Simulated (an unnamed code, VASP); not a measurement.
# Cross-check of AlBO3 between VASP and the unnamed code, part 2 of 2

Aim: how closely do two programs agree when they are given the same cell, functional and k mesh? The cell is taken from a series of runs on this material, whose earlier steps may have relaxed, scaled, displaced or heated it; both programs get it as it stands.

VASP 6.6.1 and the unnamed code.

So far: Set-up; VASP: G0W0 gap, PBEsol.

## Step 3: unnamed code: G0W0 gap, PBEsol

Level of this step: the unnamed code beside VASP: G0W0 on Kohn-Sham DFT, plane waves, PBEsol (unnamed code).

Unnamed-code runs on norm-conserving files, of PseudoDojo where its log says so.

The same cell, functional and mesh now go to the unnamed code.

Input file input.yaml:

```yaml
crystal:
  lattice:
    - [2.2319, 1.2885880658, 4.5816666667]
    - [-2.2319, 1.2885880658, 4.5816666667]
    - [0.0, -2.5771761316, 4.5816666667]
  atoms:
    - { symbol: Al, position: [0.0, 0.0, 0.0] }
    - { symbol: Al, position: [0.5, 0.5, 0.5] }
    - { symbol: B, position: [0.25, 0.25, 0.25] }
    - { symbol: B, position: [0.75, 0.75, 0.75] }
    - { symbol: O, position: [0.94098, 0.55902, 0.25] }
    - { symbol: O, position: [0.25, 0.94098, 0.55902] }
    - { symbol: O, position: [0.55902, 0.25, 0.94098] }
    - { symbol: O, position: [0.05902, 0.44098, 0.75] }
    - { symbol: O, position: [0.75, 0.05902, 0.44098] }
    - { symbol: O, position: [0.44098, 0.75, 0.05902] }
kpoints:
  mp_grid: { grid: [4, 4, 4] }
hamiltonian:
  xc: pbesol
  pseudopotentials: { kind: nc, accuracy: standard }
scf:
  occupations: { method: fixed }
gw:
  n_empty_bands: 96
  ecut_chi: 141.5
  qp_bands: [v2, c2]
  qp_kpoints: [[0.0, 0.0, 0.0], [0.25, 0.25, 0.25]]
  screening: { model: godby_needs }
  pair_densities: pseudo
  plasmon_pole_fit_frequency: 28.9332
basis:
  ecutwfc: 979.61
```

The run is started by

```sh
dft run input.yaml --threads 8 --pin off --max-ram 18432MiB --backend cpu --events-out ev --progress --plain --runs-dir out
```

Numbers of over 12 decimals in the logs are rounded to 6 here.

What it wrote:

```text
Warning: basis.ecutwfc = 979.61 eV is below the records' recommended 1142.878222 eV, and the density's cutoff is lower with it unless basis.ecutrho_ratio is high enough to keep the records' density cutoff: compare with a run at a higher cutoff
Engine: dft, aarch64-unknown-linux-gnu
Pseudopotentials: kind: nc
Pseudopotential: Al, nc, valence charge 3, recommended cutoff 544.227725 eV (normal), Al.nc.paw (PseudoDojo's, or run here from an input of PseudoDojo's; its table is named by hamiltonian.pseudopotentials.accuracy)
Pseudopotential: B, nc, valence charge 3, recommended cutoff 1034.032677 eV (normal), B.nc.paw (PseudoDojo's, or run here from an input of PseudoDojo's; its table is named by hamiltonian.pseudopotentials.accuracy)
Pseudopotential: O, nc, valence charge 6, recommended cutoff 1142.878222 eV (normal), O.nc.paw (PseudoDojo's, or run here from an input of PseudoDojo's; its table is named by hamiltonian.pseudopotentials.accuracy)
Functional definition: PBEsol
  exchange = pbesol_x
  correlation = pbesol_c
Crystal: 10 atoms, lattice volume = 79.061 Å³
Basis set: ecut = 979.61 eV, 5519 PW (Γ)
Bands: 34, of which v1, the nominal top of the filled ones, is band 24 counted from 1 (23 counted from 0)
Symmetry: 12 space group operations
Space group: R-3c (ITA 167), of the structure as read, at distance tolerance 4.3e-5 Å
k-points: 13 of 64
Non-local potential: Al, projectors of the file, l = 0: 2, l = 1: 2, l = 2: 2
Non-local potential: B, projectors of the file, l = 0: 2, l = 1: 2
Non-local potential: O, projectors of the file, l = 0: 2, l = 1: 2, l = 2: 1
Initial density: superposition of atomic densities (chi_scale 0.1, normalization cell, long waves kept (reshape's long-wave potential 0.00 eV rms))
Initial wavefunctions: pseudopotential atomic-orbital guess
Functional: x = pbesol(κ = 0.804, μ = 0.123457), c = pbesol(β = 0.046)
SCF iter   1: F=—  HF=-2996.039542 eV  |F-HF|=—  |Δ(HF+E_count)|=         —  Δρ=1.37e-1  dr2=1.22e1  ethr=3.10e-3  ⟨swp⟩=4.7  Hψ=1728  notcnv=0  defer=101
preconditioner: auto → Resta (q_TF=auto, 2.511 Å⁻¹)  ε∞=3.4  [insulator: Δε(μ)=7.267 eV  Ē_g=18.849 eV  n_scr=20 (ndim 8)  ℏωp=28.9 eV  f_vac=0.000  ε∞_Penn≈3.4]
SCF iter   2: F=—  HF=-2992.378419 eV  |F-HF|=—  |Δ(HF+E_count)|=    3.66e0  Δρ=4.84e-2  dr2=1.04e0  ethr=3.10e-3  ⟨swp⟩=3.0  Hψ=944  notcnv=0  defer=98
SCF iter   3: F=—  HF=-2992.157868 eV  |F-HF|=—  |Δ(HF+E_count)|=   2.21e-1  Δρ=2.10e-2  dr2=1.91e-1  ethr=2.18e-3  ⟨swp⟩=2.9  Hψ=449  notcnv=0  defer=103
SCF iter   4: F=—  HF=-2992.139704 eV  |F-HF|=—  |Δ(HF+E_count)|=   1.82e-2  Δρ=2.37e-3  dr2=3.65e-3  ethr=3.99e-4  ⟨swp⟩=4.0  Hψ=763  notcnv=0  defer=104
SCF iter   5: F=—  HF=-2992.140322 eV  |F-HF|=—  |Δ(HF+E_count)|=   6.17e-4  Δρ=5.75e-4  dr2=2.71e-4  ethr=7.60e-6  ⟨swp⟩=3.0  Hψ=720  notcnv=0  defer=104
SCF iter   6: F=—  HF=-2992.140213 eV  |F-HF|=—  |Δ(HF+E_count)|=   1.08e-4  Δρ=9.61e-5  dr2=6.01e-6  ethr=5.64e-7  ⟨swp⟩=2.0  Hψ=701  notcnv=0  defer=103
SCF iter   7: F=—  HF=-2992.140217 eV  |F-HF|=—  |Δ(HF+E_count)|=   3.64e-6  Δρ=2.34e-5  dr2=4.38e-7  ethr=1.25e-8  ⟨swp⟩=2.2  Hψ=712  notcnv=0  defer=100
SCF iter   8: F=-2992.140217 eV  HF=-2992.140217 eV  |F-HF|=1.22e-9  |Δ(HF+E_count)|=   7.89e-8  Δρ=3.39e-6  dr2=6.19e-9  ethr=2.08e-10  ⟨swp⟩=15.2  Hψ=2553  notcnv=0
SCF 1 converged in 8 iterations: F = -2992.140217 eV  dr2 = 6.19e-9
NSCF: frozen V_eff on 13 k-points
G₀W₀ screening: q 1/13
[... further progress lines ...]
NSCF: frozen V_eff on 1 k-points
NSCF: frozen V_eff on 1 k-points
[...]
SCF converged after 8 iterations
Free energy (F): -2992.140217 eV
Harris-Foulkes:  -2992.140217 eV  (|F-HF|=1.22e-9)
Internal energy: -2992.140217 eV  (E = F + TS)
E sigma→0 (E₀):  -2992.140217 eV
Fermi energy:    7.228581 eV
--- Per-component energies (eV) ---
  E_band       = -2.594164
  E_kinetic    = 2006.760101
  E_local      = -2102.144123  (includes V_loc(G=0)·N_el)
  E_nonlocal   = -420.402675
  E_hartree    = 714.013928
  E_xc         = -812.250644
  E_vxc        = -914.835043  (∫ρ·V_xc dr)
  E_ewald      = -2378.116803
  E_smearing   = -0.000000  (= −TS)
  E_closure    = 0.000000  (closes the sum)
  Σ components = -2992.140217   (vs F -2992.140217, Δ=0.00e0)
--- Band table (eV; the first three rows and the last of 13) ---
  k-point 0: bands = [... 20 lower, 6.1248, 6.3616, 7.2286, 7.2286, 13.2869, 13.6776, 15.7523, 18.1500, ... 6 higher]
  k-point 1: bands = [... 20 lower, 5.9236, 6.4296, 6.6721, 7.0989, 13.5207, 14.7964, 14.9835, 17.6212, ... 6 higher]
  k-point 2: bands = [... 20 lower, 5.8126, 5.8126, 6.9352, 6.9352, 14.0461, 14.0461, 16.7199, 16.7199, ... 6 higher]
  k-point 12: bands = [... 20 lower, 6.5707, 6.5707, 6.5707, 6.5707, 13.6319, 13.6319, 16.3873, 16.3873, ... 6 higher]
--- G₀W₀: ω_p = 28.9332 eV, 64 q-points, 96 empty bands' worth ---
  eigenvalues of the whole cell's RPA ε∞ on this k-mesh (on a slab, of 1 + 4πα/V) = 2.9061, 3.1764, 3.1764; static W/v taken at q = 0 is 0.322780
  GN-PPA: 1886124/5861689 pairs with Re ω̃² < 0 across q-mesh
  bands read: the sum over 120 bands ends inside a degenerate multiplet in 2 slots, whose members it reads at an even weight; the widest, k=12: bands 119 to 122 (counted from 1) at 2/4 each
    ik  band        ε_KS         Σx   Σc(E_QP)       V_xc       Z   E_QP_lin       E_QP  E_QP is
     0    23      7.2286   -26.4530     4.9372   -20.4803  0.8141     6.1878     6.1930  root
     0    24      7.2286   -26.4530     4.9372   -20.4803  0.8141     6.1878     6.1930  root
     0    25     13.2869    -7.1765    -4.0477   -12.9289  0.8473    15.0026    14.9916  root
     0    26     13.6776    -8.9051    -3.8371   -14.1270  0.8508    15.0691    15.0624  root
     7    23      7.0295   -26.3285     4.9274   -20.3351  0.8145     5.9579     5.9635  root
     7    24      7.0295   -26.3285     4.9274   -20.3351  0.8145     5.9579     5.9635  root
     7    25     13.0564    -6.1338    -4.1741   -11.8692  0.8531    14.6269    14.6177  root
     7    26     14.7509    -9.6914    -3.8778   -15.2110  0.8434    16.4029    16.3927  root
```

The job ended after 25 s (8 threads of Arm Neoverse V1, shared host; peak memory 1.1 GiB).

Reading the cycles: dr2 is the Hartree energy of the density residual (eV), the measure of convergence; HF is the Harris–Foulkes estimate of the energy, which meets the free energy F at convergence.

## Step 4: Differences

Known differences besides the potentials themselves: fixed occupations in the unnamed code, narrow Gaussian smearing in VASP; VASP integrates the frequencies in full, the unnamed code fits a plasmon pole; the cutoff is 979.61 eV in the unnamed code and 440 eV in VASP; VASP leaves aspherical gradient terms in its spheres out (LASPH is not set), the unnamed code keeps them; the unnamed code's G0W0 levels solve the quasiparticle equation, VASP's are linearised; the unnamed code's log warns that its cutoff lies below the recommended one. Total energies have different zeros and are not compared.

The two programs side by side:

| quantity | unnamed code | VASP | difference |
| --- | --- | --- | --- |
| G0W0 gap on the mesh (eV) | 8.42 | 8.51 | -0.08 |
| Kohn-Sham gap under it (eV) | 5.83 | 5.79 | +0.04 |

## Step 5: Outcome

```yaml
difference_in_g0w0_gap_on_the_mesh_g0w0_gap_pbesol: -0.084 eV
```

The difference in G0W0 gap on the mesh is -0.084 eV (G0W0 gap, PBEsol). Such differences can come from data sets, numerical settings and the points named under the comparisons, not from the functional's error against experiment.

[Lines on the potential files, build, host, timing and source positions are cut from VASP's logs without a mark.]

[Logs are printed without paths, hosts, clocks, repeated set-up lines and the standing remarks that a program may print on its own settings, such as how far it seeks lower states.]

[Hosts, paths, dates, database ids (printed as entryN), source tags and the programs' standing remarks are cut or masked in the printed files.]

[VASP runs that did not converge can be left out without a line of their own.]
